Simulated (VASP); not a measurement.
# VRu (R3m) in VASP: further runs

The runs below take VRu through single point, with PBEsol.

Program: VASP 6.6.1. These are calculated values, not measurements. Logs are shortened: lines on timing, memory, paths and dates and some standing lists are left out, and cuts for length are marked.

## Step 1: The cell of the first run

The structure is trigonal, space group R3m (No. 160). The conventional cell has a = 4.228 Å, b = 4.228 Å, c = 5.179 Å, α = 90.00°, β = 90.00°, γ = 120.00°. V (site symmetry 3m) has 8 Ru at 2.28 to 2.90 Å and 6 V at 2.99 Å within 3.0 Å. Within 3.0 Å of Ru (site symmetry 3m) lie 8 V at 2.28 to 2.90 Å and 6 Ru at 2.99 Å.

## Step 2: Single point, PBEsol, collinear spin, ferromagnetic start (shortest bond scaled by 0.88)

INCAR reads:

```
SYSTEM = VRu
ALGO = Normal
EDIFF = 1E-6
ENCUT = 560
GGA = PS
GGA_COMPAT = .False.
ISIF = 2
ISMEAR = -1
ISPIN = 2
LASPH = .True.
LCHARG = .False.
LMAXMIX = 4
LORBIT = 11
LREAL = .False.
LWAVE = .False.
MAGMOM = 1.5 0
NBANDS = 26
NELM = 200
PREC = Accurate
SIGMA = 0.05
```

KPOINTS reads:

```
k-points
0
Gamma
  10 10 10
  0 0 0
```

POSCAR reads:

```
VRu
1.0
    2.9900000000      0.0000000000      0.0000000000
    0.0000000000      2.9900000000      0.0000000000
    0.0000000000      0.0000000000      2.9900000000
V Ru
1 1
Direct
    0.4700000000      0.4700000000      0.4700000000
    0.0300000000      0.0300000000      0.0300000000
```

Potentials or basis: VASP PAW PBE potentials, release 64 (V_sv, Ru_sv).

The run is started by

```console
> cat potpaw_PBE.64/V_sv/POTCAR potpaw_PBE.64/Ru_sv/POTCAR > POTCAR
> mpirun -np 1 vasp_std > vasp.out
```

OUTCAR:

```text
SYSTEM = VRu
   EDIFF = 1E-6
   ENCUT = 560
   GGA = PS
   ISIF = 2
   ISMEAR = -1
   ISPIN = 2
   LASPH = .True.
   LORBIT = 11
   LREAL = .False.
   NELM = 200
   PREC = Accurate

 ion  position               nearest neighbor table
   1  0.470  0.470  0.470-   2 2.28   2 2.50   2 2.50   2 2.50   2 2.71   2 2.71   2 2.71
   2  0.030  0.030  0.030-   1 2.28   1 2.50   1 2.50   1 2.50   1 2.71   1 2.71   1 2.71

  LATTYP: Found a simple cubic cell.
 ALAT       =     2.9900000000

  Lattice vectors:

 A1 = (   2.9900000000,   0.0000000000,   0.0000000000)
 A2 = (   0.0000000000,   2.9900000000,   0.0000000000)
 A3 = (   0.0000000000,   0.0000000000,   2.9900000000)

Analysis of symmetry for initial positions (statically):
=====================================================================
 Subroutine PRICEL returns:
 Original cell was already a primitive cell.

 Routine SETGRP: Setting up the symmetry group for a
 simple cubic supercell.

 Subroutine GETGRP returns: Found  6 space group operations
 (whereof  6 operations were pure point group operations)
 out of a pool of 48 trial point group operations.

The static configuration has the point symmetry C_3v.

Analysis of symmetry for dynamics (positions and initial velocities):
=====================================================================
 Subroutine PRICEL returns:
 Original cell was already a primitive cell.

 Routine SETGRP: Setting up the symmetry group for a
 simple cubic supercell.

 Subroutine GETGRP returns: Found  6 space group operations
 (whereof  6 operations were pure point group operations)
 out of a pool of 48 trial point group operations.

The dynamic configuration has the point symmetry C_3v.

Analysis of structural, dynamic, and magnetic symmetry:
=====================================================================
 Subroutine PRICEL returns:
 Original cell was already a primitive cell.

 Routine SETGRP: Setting up the symmetry group for a
 simple cubic supercell.

 Subroutine GETGRP returns: Found  6 space group operations
 (whereof  6 operations were pure point group operations)
 out of a pool of 48 trial point group operations.

The overall configuration has the point symmetry C_3v.

 Subroutine INISYM returns: Found  6 space group operations
 (whereof  6 operations are pure point group operations),
 and found     1 'primitive' translations

----------------------------------------------------------------------------------------

                                     Primitive cell

  volume of cell :      26.7309

[... 111 lines left out ...]
  Thomas-Fermi vector in A             =   2.765596
   LORBIT       =     11    0 simple, 1 ext, 2 COOP (PROOUT), +10 PAW based schemes
   GGA     = PS    functional components
   LHFCALC =     F    Hartree Fock is set to
   AEXX    =    0.0000 exact exchange contribution
   IVDW    =     0    specifies the selected vdW correction
   LEPSILON=     F    determine dielectric tensor
   LRPA    =     F    only Hartree local field effects (RPA)
 spin polarized calculation
  energy-cutoff  :      560.00
  volume of cell :       26.73
 maximum number of plane-waves:       840
   NGX = 11   NGY = 11   NGZ = 11

 number of electron      29.0000004 magnetization       0.0004702

 Free energy of the ion-electron system (eV)
  ---------------------------------------------------
  ext. energy  EPLUGINS =         0.00000000
  ---------------------------------------------------
  free energy    TOTEN  =       -20.11779712 eV

  energy without entropy =      -20.10097116  energy(sigma->0) =      -20.10938414

 E-fermi :  13.1342     XC(G=0): -13.7795

 val. band max:       13.1298002553   @ k =   0.5000   0.2000   0.1000
 cond. band min:      13.1434355396   @ k =  -0.3000   0.4000   0.1000
 fundamental gap:      0.0136352842
 Fermi energy:        13.1341559661

 spin component 1

 k-point     1 :       0.0000    0.0000    0.0000
  band No.  band energies     occupation
      1     -60.0600      1.00000
      2     -51.2845      1.00000
      3     -30.1149      1.00000
      4     -29.9837      1.00000
      5     -29.9837      1.00000
      6     -25.1381      1.00000
[... 685 lines left out ...]
     25      30.5106      0.00000
     26      34.3781      0.00000

 [... further k-points ...]

 spin component 2

 k-point     1 :       0.0000    0.0000    0.0000
  band No.  band energies     occupation
      1     -60.0600      1.00000
      2     -51.2841      1.00000
      3     -30.1149      1.00000
      4     -29.9837      1.00000
      5     -29.9837      1.00000
      6     -25.1377      1.00000
[... 685 lines left out ...]
     25      30.5107      0.00000
     26      34.3783      0.00000

 [... further k-points ...]

------------------------ aborting loop because EDIFF is reached ----------------------------------------

  FORCE on cell =-STRESS in cart. coord.  units (eV):
  Direction    XX          YY          ZZ          XY          YZ          ZX
  --------------------------------------------------------------------------------------
  -------------------------------------------------------------------------------------
  Total        0.3954584      0.3954584      0.3954584      0.5205380      0.5205380      0.5205380
  in kB       23.7026991     23.7026991     23.7026991     31.1996339     31.1996339     31.1996339
  external PRESSURE =      23.7026991 kB  Pullay stress =       0.0000000 kB

 VOLUME and BASIS-vectors are now :
 -----------------------------------------------------------------------------
  energy-cutoff  :      560.00
  volume of cell :       26.73
      direct lattice vectors                 reciprocal lattice vectors
     2.990000000  0.000000000  0.000000000     0.334448161  0.000000000  0.000000000
     0.000000000  2.990000000  0.000000000     0.000000000  0.334448161  0.000000000
     0.000000000  0.000000000  2.990000000     0.000000000  0.000000000  0.334448161

 POSITION                                       TOTAL-FORCE (eV/Angst)
 -----------------------------------------------------------------------------------
      1.40530      1.40530      1.40530         0.986946      0.986946      0.986946
      0.08970      0.08970      0.08970        -0.986946     -0.986946     -0.986946
 -----------------------------------------------------------------------------------
    total drift:                                0.000050      0.000050      0.000051

  FREE ENERGIE OF THE ION-ELECTRON SYSTEM (eV)
  ---------------------------------------------------
  free  energy   TOTEN  =       -20.1177971223 eV

  energy  without entropy=      -20.1009711632  energy(sigma->0) =      -20.10938414

 total charge

# of ion       s       p       d       tot
------------------------------------------
    1        2.348   6.270   3.092  11.710
    2        2.239   6.100   5.379  13.718
--------------------------------------------------
tot          4.587  12.370   8.471  25.428

 magnetization (x)

# of ion       s       p       d       tot
------------------------------------------
    1       -0.000   0.000   0.000   0.000
    2        0.000   0.000  -0.000  -0.000
--------------------------------------------------
tot         -0.000   0.000   0.000   0.000
```

OSZICAR:

```text
N       E                     dE             d eps       ncg     rms          rms(c)
DAV:   1     0.365304686361E+03    0.36530E+03   -0.16787E+04 12072   0.133E+03
DAV:   2    -0.101434871032E+02   -0.37545E+03   -0.35684E+03 12466   0.453E+02
DAV:   3    -0.223146524624E+02   -0.12171E+02   -0.11917E+02 13522   0.913E+01
DAV:   4    -0.224109797338E+02   -0.96327E-01   -0.96266E-01 13204   0.866E+00
DAV:   5    -0.224122343596E+02   -0.12546E-02   -0.12546E-02 13260   0.977E-01    0.295E+01
DAV:   6    -0.227945899962E+02   -0.38236E+00   -0.13212E+01 12696   0.321E+01    0.193E+01
DAV:   7    -0.208763592067E+02    0.19182E+01   -0.17438E+01 12884   0.384E+01    0.977E+00
DAV:   8    -0.201289519728E+02    0.74741E+00   -0.16782E+00 12820   0.917E+00    0.241E+00
DAV:   9    -0.201241808939E+02    0.47711E-02   -0.35198E-02 13066   0.148E+00    0.160E+00
DAV:  10    -0.201189688867E+02    0.52120E-02   -0.24278E-03 12974   0.394E-01    0.939E-01
DAV:  11    -0.201177649471E+02    0.12039E-02   -0.19753E-03 12716   0.367E-01    0.824E-02
DAV:  12    -0.201177932854E+02   -0.28338E-04   -0.15928E-04 12638   0.974E-02    0.312E-02
DAV:  13    -0.201177967881E+02   -0.35027E-05   -0.12212E-05 12988   0.323E-02    0.190E-02
DAV:  14    -0.201177971223E+02   -0.33421E-06   -0.18181E-06  9858   0.131E-02
   1 F= -.20117797E+02 E0= -.20109384E+02  d E =-.168260E-01  mag=     0.0002
```

stdout:

```text
POSCAR found type information on POSCAR V Ru
 POSCAR found :  2 types and       2 ions
 scaLAPACK will be used
 -----------------------------------------------------------------------------
|                                                                             |
|                                                                             |
|     You enforced a specific xc type in the INCAR file but a different       |
|     I HOPE YOU KNOW WHAT YOU ARE DOING!                                     |
|                                                                             |
 -----------------------------------------------------------------------------

 LDA part: xc-table for (Slater+PW92), standard interpolation
 POSCAR, INCAR and KPOINTS ok, starting setup
 FFT: planning ... GRIDC
 FFT: planning ... GRID_SOFT
 FFT: planning ... GRID
 WAVECAR not read
 entering main loop
```

Run time: 43 s. Hardware: 1 thread of Intel Xeon 6975P-C (Granite Rapids), shared host; peak memory 0.24 GiB.

What came out:

```yaml
Free_energy: -20.1178 eV
Pressure: 2.4 GPa
Largest_force: 1.709 eV/Å
Net_moment: 0.00 μB per cell
Valence_electrons_inside_the_program's_atomic_spheres: V 11.71; Ru 13.72
```

Forces on the atoms (eV/Å):
```
V    0.987  0.987  0.987
Ru  -0.987 -0.987 -0.987
```

Levels at points of the mesh, in eV from the Fermi level:
Spin up:
```
           k point  band 12  band 13  band 14  band 15  band 16  band 17
(0.00, 0.00, 0.00)    -2.48    -1.87    -1.87     0.54     0.54     1.97
(0.50, 0.00, 0.00)    -3.06    -2.52    -1.68    -0.63     0.25     0.38
(0.50, 0.50, 0.00)    -3.65    -0.18     0.11     0.61     0.89     1.68
(0.50, 0.50, 0.50)    -2.06    -2.06    -1.85     0.25     0.25     1.72
```
Spin down:
```tsv
k point	band 12	band 13	band 14	band 15	band 16	band 17
(0.00, 0.00, 0.00)	-2.48	-1.87	-1.87	0.54	0.54	1.97
(0.50, 0.00, 0.00)	-3.06	-2.52	-1.68	-0.63	0.25	0.38
(0.50, 0.50, 0.00)	-3.65	-0.18	0.11	0.61	0.89	1.68
(0.50, 0.50, 0.50)	-2.06	-2.06	-1.85	0.25	0.25	1.72
```

Caveat: the cell differs from its parent crystal (shortest bond scaled by 0.88); the moments typed at the start vanished in this run; the PAW data sets were made with another functional, which shifts forces and pressure a little.

## Step 3: Single point, PBEsol, collinear spin, ferromagnetic start (shortest bond scaled by 0.58)

INCAR reads:

```
  PREC = Accurate
  ENCUT = 560
  EDIFF = 1E-6
  ISMEAR = -1
  SIGMA = 0.05
  LREAL = F
  LASPH = T
  NELM = 200
  ALGO = Normal
  ISIF = 2
  LWAVE = F
  LCHARG = T
  ISPIN = 2
  MAGMOM = 1.5 0
  LORBIT = 11
  LMAXMIX = 4
  GGA = PS
  LELF = T
  LVHAR = T
  NBANDS = 26
  GGA_COMPAT = F
```

KPOINTS reads:

```
Automatic mesh
0
Gamma
  10 10 10
```

POSCAR reads:

```
VRu
1.0
    2.9900000000      0.0000000000      0.0000000000
    0.0000000000      2.9900000000      0.0000000000
    0.0000000000      0.0000000000      2.9900000000
V Ru
1 1
Direct
    0.3950000000      0.3950000000      0.3950000000
    0.1050000000      0.1050000000      0.1050000000
```

Potentials or basis: VASP PAW PBE potentials, release 64 (V_sv, Ru_sv).

The run is started by

```console
> cat potpaw_PBE.64/V_sv/POTCAR potpaw_PBE.64/Ru_sv/POTCAR > POTCAR
> mpirun -np 1 vasp_std > vasp.out
```

Run time: 2.4 min. Hardware: 1 thread of Intel Xeon Platinum 8259CL at 2.50GHz (Skylake/Cascade Lake), shared host; peak memory 0.24 GiB.

Results (log left out):

| Property | Result |
| --- | --- |
| Free energy | -9.6730 eV |
| Pressure | 180.5 GPa |
| Largest force | 49.032 eV/Å |
| Net moment | 0.00 μB per cell |
| Valence electrons inside the program's atomic spheres | V 13.56; Ru 14.61 |

Forces on the atoms (eV/Å):
```
V    28.309  28.309  28.309
Ru  -28.309 -28.309 -28.309
```

Stress tensor (GPa, compression positive):
```
180.47 130.76 130.76
130.76 180.47 130.76
130.76 130.76 180.47
```

Levels at points of the mesh, in eV from the Fermi level:
Spin up:
```
           k point  band 11  band 12  band 13  band 14  band 15  band 16  band 17  band 18
(0.00, 0.00, 0.00)    -7.46    -4.09    -4.09    -3.74     0.53     0.53     3.04     3.04
(0.50, 0.00, 0.00)    -5.53    -5.52    -3.43    -2.13    -0.78     0.58     1.65     5.16
(0.50, 0.50, 0.00)    -5.97    -5.52    -2.32    -0.17     0.11     1.15     2.14     3.85
(0.50, 0.50, 0.50)    -4.76    -4.64    -4.64    -1.28    -0.41    -0.41     3.67     3.67
```
Spin down:
```csv
k point,band 12,band 13,band 14,band 15,band 16,band 17
"(0.00, 0.00, 0.00)",-4.09,-4.09,-3.74,0.53,0.53,3.04
"(0.50, 0.00, 0.00)",-5.52,-3.43,-2.12,-0.78,0.58,1.65
"(0.50, 0.50, 0.00)",-5.52,-2.32,-0.17,0.11,1.15,2.14
"(0.50, 0.50, 0.50)",-4.64,-4.64,-1.28,-0.41,-0.41,3.67
```

Caveat: the cell differs from its parent crystal (shortest bond scaled by 0.58); atoms lie so close that the PAW spheres overlap strongly, which falsifies energies and pressures; the cell stands under pressure; the moments typed at the start vanished in this run; the PAW data sets were made with another functional, which shifts forces and pressure a little.

(Continued in part 2 of 2.)
